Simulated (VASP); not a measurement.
# Cl (P1) in VASP: a series of runs

Runs on Cl. Level: PBEsol. Tasks: single point.

Program: VASP 6.6.1. These are calculated values, not measurements. Logs are shortened: lines on timing, memory, paths and dates and some standing lists are left out, and cuts for length are marked.

**1. The cell of the first run**

The typed cell holds 16 atoms: a = 7.930 Å, b = 7.930 Å, c = 8.527 Å, α = 90.00°, β = 90.00°, γ = 108.65°.

**2. Single point, PBEsol**

INCAR

```
  PREC = Accurate
  ENCUT = 520
  EDIFF = 1E-6
  ISMEAR = -1
  SIGMA = 0.2241
  LREAL = Auto
  LASPH = T
  NELM = 60
  ALGO = Normal
  ISIF = 2
  LWAVE = F
  LCHARG = F
  GGA = PS
  NBANDS = 70
```

KPOINTS

```
Automatic mesh
0
Gamma
  2 2 1
  0.5 0.5 0
```

POSCAR

```
Cl
1.0
   -6.4414279204     -4.6246149172      0.0000000000
    6.4414279204     -4.6246149172      0.0000000000
    0.0000000000      0.0000000000      8.5266337537
Cl
16
Direct
    0.0371115972      0.0787376161      0.0819765479
    0.5172431882      0.0745284617      0.0493676651
    0.0546759370      0.5217357314      0.1704397118
    0.5748350659      0.4361221887      0.1025475029
    0.3538003185      0.2790735645      0.3481397332
    0.8222120203      0.3684734959      0.3406147237
    0.2952986493      0.8088248489      0.3904321560
    0.7853097157      0.8155561148      0.4612983404
    0.4496042232      0.4171847034      0.8698370558
    1.0508328463      0.5139171123      0.9415796705
    0.3964846403      0.8801472751      0.8880401362
    0.8775781603      0.8446915081      0.9591996368
    0.1766883246      0.1722112117      0.5326054960
    0.7481062688      0.2768936685      0.6239759035
    0.2184659874      0.8121523636      0.5932161678
    0.6617056668      0.5905127565      0.5717182350
```

Potentials or basis: VASP PAW PBE potentials, release 64 (Cl).

Started as:

```console
> cat potpaw_PBE.64/Cl/POTCAR > POTCAR
> mpirun -np 1 vasp_std > vasp.out
```

OUTCAR:

```text
PREC = Accurate
   ENCUT = 520
   EDIFF = 1E-6
   ISMEAR = -1
   LREAL = Auto
   LASPH = T
   NELM = 60
   ISIF = 2
   GGA = PS

 ion  position               nearest neighbor table
   1  0.037  0.079  0.082-  12 2.15
   2  0.517  0.075  0.049-  11 2.06
   3  0.055  0.522  0.170-  10 1.95   6 2.36
   4  0.575  0.436  0.103-   9 2.20
   5  0.354  0.279  0.348-  13 2.10
   6  0.822  0.368  0.341-   3 2.36  14 2.54
   7  0.295  0.809  0.390-  15 1.84
   8  0.785  0.816  0.461-  16 1.98
   9  0.450  0.417  0.870-   4 2.20
  10  0.051  0.514  0.942-   3 1.95
  11  0.396  0.880  0.888-   2 2.06
  12  0.878  0.845  0.959-   1 2.15
  13  0.177  0.172  0.533-   5 2.10
  14  0.748  0.277  0.624-   6 2.54
  15  0.218  0.812  0.593-   7 1.84
  16  0.662  0.591  0.572-   8 1.98

  LATTYP: Found a base centered orthorhombic cell.
 ALAT       =     9.2492298344
 B/A-ratio  =     1.3928571429
 C/A-ratio  =     0.9218750000

  Lattice vectors:

 A1 = (  -6.4414279204,  -4.6246149172,   0.0000000000)
 A2 = (   6.4414279204,  -4.6246149172,   0.0000000000)
 A3 = (   0.0000000000,   0.0000000000,   8.5266337537)

Analysis of symmetry for initial positions (statically):
=====================================================================
 Subroutine PRICEL returns:
 Original cell was already a primitive cell.

 Routine SETGRP: Setting up the symmetry group for a
 base centered orthorhombic supercell.

 Subroutine GETGRP returns: Found  1 space group operations
 (whereof  1 operations were pure point group operations)
 out of a pool of  8 trial point group operations.

The static configuration has the point symmetry C_1 .

Analysis of symmetry for dynamics (positions and initial velocities):
=====================================================================
 Subroutine PRICEL returns:
 Original cell was already a primitive cell.

 Routine SETGRP: Setting up the symmetry group for a
 base centered orthorhombic supercell.

 Subroutine GETGRP returns: Found  1 space group operations
 (whereof  1 operations were pure point group operations)
 out of a pool of  8 trial point group operations.

The dynamic configuration has the point symmetry C_1 .

 Subroutine INISYM returns: Found  1 space group operations
 (whereof  1 operations are pure point group operations),
 and found     1 'primitive' translations

----------------------------------------------------------------------------------------

                                     Primitive cell

  volume of cell :     508.0019

  direct lattice vectors                    reciprocal lattice vectors
    -6.441427920 -4.624614917  0.000000000    -0.077622541 -0.108117110  0.000000000
     6.441427920 -4.624614917  0.000000000     0.077622541 -0.108117110  0.000000000
     0.000000000  0.000000000  8.526633754     0.000000000  0.000000000  0.117279577

  length of vectors
     7.929631567  7.929631567  8.526633754     0.133096087  0.133096087  0.117279577

  position of ions in fractional coordinates (direct lattice)
     0.037111597  0.078737616  0.081976548
     0.517243188  0.074528462  0.049367665
     0.054675937  0.521735731  0.170439712
     0.574835066  0.436122189  0.102547503
     0.353800318  0.279073565  0.348139733
     0.822212020  0.368473496  0.340614724
[... 8 lines left out ...]
     0.218465987  0.812152364  0.593216168
     0.661705667  0.590512756  0.571718235

  ion indices of the primitive-cell ions
   primitive index   ion index
                 1           1
                 2           2
                 3           3
                 4           4
                 5           5
                 6           6
[... 8 lines left out ...]
                15          15
                16          16

----------------------------------------------------------------------------------------

 KPOINTS: Automatic mesh

Automatic generation of k-mesh.
 Grid dimensions read from file:
 generate k-points for:    2    2    1

 Generating k-lattice:

  Cartesian coordinates                     Fractional coordinates (reciprocal lattice)
    -0.038811270 -0.054058555  0.000000000     0.500000000  0.000000000  0.000000000
     0.038811270 -0.054058555  0.000000000     0.000000000  0.500000000  0.000000000
     0.000000000  0.000000000  0.117279577     0.000000000  0.000000000  1.000000000

  Length of vectors
     0.066548043  0.066548043  0.117279577

  Shift w.r.t. Gamma in fractional coordinates (k-lattice)
     0.500000000  0.500000000  0.000000000

 Subroutine IBZKPT returns following result:
 ===========================================

 Found      2 irreducible k-points:

 Following reciprocal coordinates:
            Coordinates               Weight
  0.250000  0.250000  0.000000      2.000000
 -0.250000  0.250000  0.000000      2.000000
   k-points           NKPTS =      2   k-points in BZ     NKDIM =      2   number of bands    NBANDS=     70
   number of dos      NEDOS =    301   number of ions     NIONS =     16
   total plane-waves  NPLWV = 230400
   dimension x,y,z NGX =    60 NGY =   60 NGZ =   64
   dimension x,y,z NGXF=   120 NGYF=  120 NGZF=  128
   ions per type =              16
   NGX,Y,Z   is equivalent  to a cutoff of  12.58, 12.58, 12.48 a.u.
   NGXF,Y,Z  is equivalent  to a cutoff of  25.16, 25.16, 24.96 a.u.
 SYSTEM =  unknown system
   PREC   = accura    normal or accurate (medium, high low for compatibility)
   ISTART =      0    job   : 0-new  1-cont  2-samecut
   ICHARG =      2    charge: 1-file 2-atom 10-const
   ISPIN  =      1    spin polarized calculation?
   LNONCOLLINEAR =      F non collinear calculations
   LSORBIT =      F    spin-orbit coupling
   LASPH  =      T    aspherical Exc in radial PAW
   ENCUT  =  520.0 eV  38.22 Ry    6.18 a.u.  14.74 14.74 15.85*2*pi/ulx,y,z
   NELM   =     60;   NELMIN=  2; NELMDL= -5     # of ELM steps
   EDIFF  = 0.1E-05   stopping-criterion for ELM
   LREAL  =      T    real-space projection
   EDIFFG = 0.1E-04   stopping-criterion for IOM
   NSW    =      0    number of steps for IOM
   IBRION =     -1    ionic relax: 0-MD 1-quasi-New 2-CG
   NFREE  =      0    steps in history (QN), initial steepest desc. (CG)
   ISIF   =      2    stress and relaxation
   ISYM   =      2    0-nonsym 1-usesym 2-fastsym
   POTIM  = 0.5000    time-step for ionic-motion
   TEBEG  =    0.0;   TEEND  =   0.0 temperature during run
   PSTRESS=    0.0 pullay stress
   NELECT =     112.0000    total number of electrons
   NUPDOWN=      -1.0000    fix difference up-down
   EMIN   =  10.00;   EMAX   =-10.00  energy-range for DOS
   EFERMI =   0.00;   METHOD = LEGACY
   ISMEAR =    -1;   SIGMA  =   0.22  broadening in eV -4-tet -1-fermi 0-gaus
   EFERMI_NEDOS =   21; number of points for ismear=-14 and -15
   IALGO  =     38    algorithm
   IMIX   =      4    mixing-type and parameters
     AMIX     =   0.40;   BMIX     =  1.00
     AMIX_MAG =   1.60;   BMIX_MAG =  1.00
  volume/ion in A,a.u.               =      31.75       214.26
  Fermi-wavevector in a.u.,A,eV,Ry     =   0.988991  1.868922 13.307905  0.978103
  Thomas-Fermi vector in A             =   2.120558
   LORBIT       =      0    0 simple, 1 ext, 2 COOP (PROOUT), +10 PAW based schemes
   GGA     = PS    functional components
   LHFCALC =     F    Hartree Fock is set to
   AEXX    =    0.0000 exact exchange contribution
   IVDW    =     0    specifies the selected vdW correction
   LEPSILON=     F    determine dielectric tensor
   LRPA    =     F    only Hartree local field effects (RPA)
 non-spin polarized calculation
  energy-cutoff  :      520.00
  volume of cell :      508.00
 maximum number of plane-waves:     13673
 NGX is ok and might be reduce to    60
   NGX = 29   NGY = 29   NGZ = 31

 number of electron     112.0000000 magnetization

 Free energy of the ion-electron system (eV)
  ---------------------------------------------------
  ext. energy  EPLUGINS =         0.00000000
  ---------------------------------------------------
  free energy    TOTEN  =       -29.42684304 eV

  energy without entropy =      -28.68616034  energy(sigma->0) =      -29.05650169

 E-fermi :  -0.2920     XC(G=0):  -7.3866

 val. band max:       -0.8122568680   @ k =   0.2500   0.2500   0.0000
 cond. band min:       0.0718165032   @ k =   0.2500   0.2500   0.0000
 fundamental gap:      0.8840733712
 Fermi energy:        -0.2919501240

 k-point     1 :       0.2500    0.2500    0.0000
  band No.  band energies     occupation
      1     -19.4032      2.00000
      2     -18.8382      2.00000
      3     -17.7908      2.00000
      4     -17.1588      2.00000
      5     -17.0064      2.00000
      6     -16.6074      2.00000
[... 60 lines left out ...]
     67       6.6345      0.00000
     68       6.9871      0.00000

 k-point     2 :      -0.2500    0.2500    0.0000
  band No.  band energies     occupation
      1     -19.4033      2.00000
      2     -18.8383      2.00000
      3     -17.7920      2.00000
      4     -17.1570      2.00000
      5     -17.0050      2.00000
      6     -16.5974      2.00000
[... 60 lines left out ...]
     67       6.7636      0.00000
     68       6.9788      0.00000
 [bands above 68 left out]

------------------------ aborting loop because EDIFF is reached ----------------------------------------

  FORCE on cell =-STRESS in cart. coord.  units (eV):
  Direction    XX          YY          ZZ          XY          YZ          ZX
  --------------------------------------------------------------------------------------
  -------------------------------------------------------------------------------------
  Total        3.4238219     -2.2918268      1.7648358     -1.6807960      3.5699425      2.4425905
  in kB       10.7983255     -7.2281480      5.5660813     -5.3010299     11.2591725      7.7036389
  external PRESSURE =       3.0454196 kB  Pullay stress =       0.0000000 kB

 VOLUME and BASIS-vectors are now :
 -----------------------------------------------------------------------------
  energy-cutoff  :      520.00
  volume of cell :      508.00
      direct lattice vectors                 reciprocal lattice vectors
    -6.441427920 -4.624614917  0.000000000    -0.077622541 -0.108117110  0.000000000
     6.441427920 -4.624614917  0.000000000     0.077622541 -0.108117110  0.000000000
     0.000000000  0.000000000  8.526633754     0.000000000  0.000000000  0.117279577

 POSITION                                       TOTAL-FORCE (eV/Angst)
 -----------------------------------------------------------------------------------
      0.26813     -0.53576      0.69898        -0.531070      1.669928     -0.868725
     -2.85172     -2.73672      0.42094        -0.429094      0.862812     -0.618620
      3.00853     -2.66568      1.45328         0.106947      0.060254      0.265860
     -0.89351     -4.67529      0.87438         0.501360      0.027251     -0.848958
     -0.48135     -2.92680      2.96846         0.416691      0.735783      0.507024
     -2.92272     -5.50646      2.90430        -0.279921      0.371747      1.589560
[... 8 lines left out ...]
      3.82419     -4.76621      5.05814         0.649038      1.050768      3.557636
     -0.45858     -5.79103      4.87483         0.195849     -0.214990      0.271559
 -----------------------------------------------------------------------------------
    total drift:                               -0.003139     -0.000148     -0.004104

  FREE ENERGIE OF THE ION-ELECTRON SYSTEM (eV)
  ---------------------------------------------------
  free  energy   TOTEN  =       -29.4268430448 eV

  energy  without entropy=      -28.6861603418  energy(sigma->0) =      -29.05650169
```

Run time: 3.1 min. Hardware: 1 thread of Oxide Virtual Turin-like, shared host; peak memory 0.44 GiB.

What came out:

```
Free energy            : -29.4268 eV
Pressure               : 0.3 GPa
Largest force          : 3.766 eV/Å
Band gap on the k mesh : 0.88 eV
```

Forces in eV/Å, atoms in the order of the input:
```
Cl  -0.531  1.670 -0.869
Cl  -0.429  0.863 -0.619
Cl   0.107  0.060  0.266
Cl   0.501  0.027 -0.849
Cl   0.417  0.736  0.507
Cl  -0.280  0.372  1.590
Cl  -1.030 -0.725 -3.406
Cl   0.334 -0.220 -0.213
Cl  -0.408 -0.336  1.228
Cl  -0.106  0.161 -1.303
Cl  -0.019 -0.702  0.653
Cl   0.579 -1.711  0.923
Cl   0.127 -0.984 -0.774
Cl  -0.106 -0.047 -0.965
Cl   0.649  1.051  3.558
Cl   0.196 -0.215  0.272
```

Caveat: the k points lie up to 0.74 Å⁻¹ apart; the atoms stand as in a frame of molecular dynamics; this functional lacks dispersion, which holds the molecules together, so the pressure and a relaxed volume are unreliable; the PAW data sets were made with another functional, which shifts forces and pressure a little; a shifted mesh leaves out Γ, where band edges can lie. A k mesh can miss the band edges.

(Part 1 of 2 ends here.)

The gap in the log of VASP goes by the Fermi energy; the results here count the filled bands.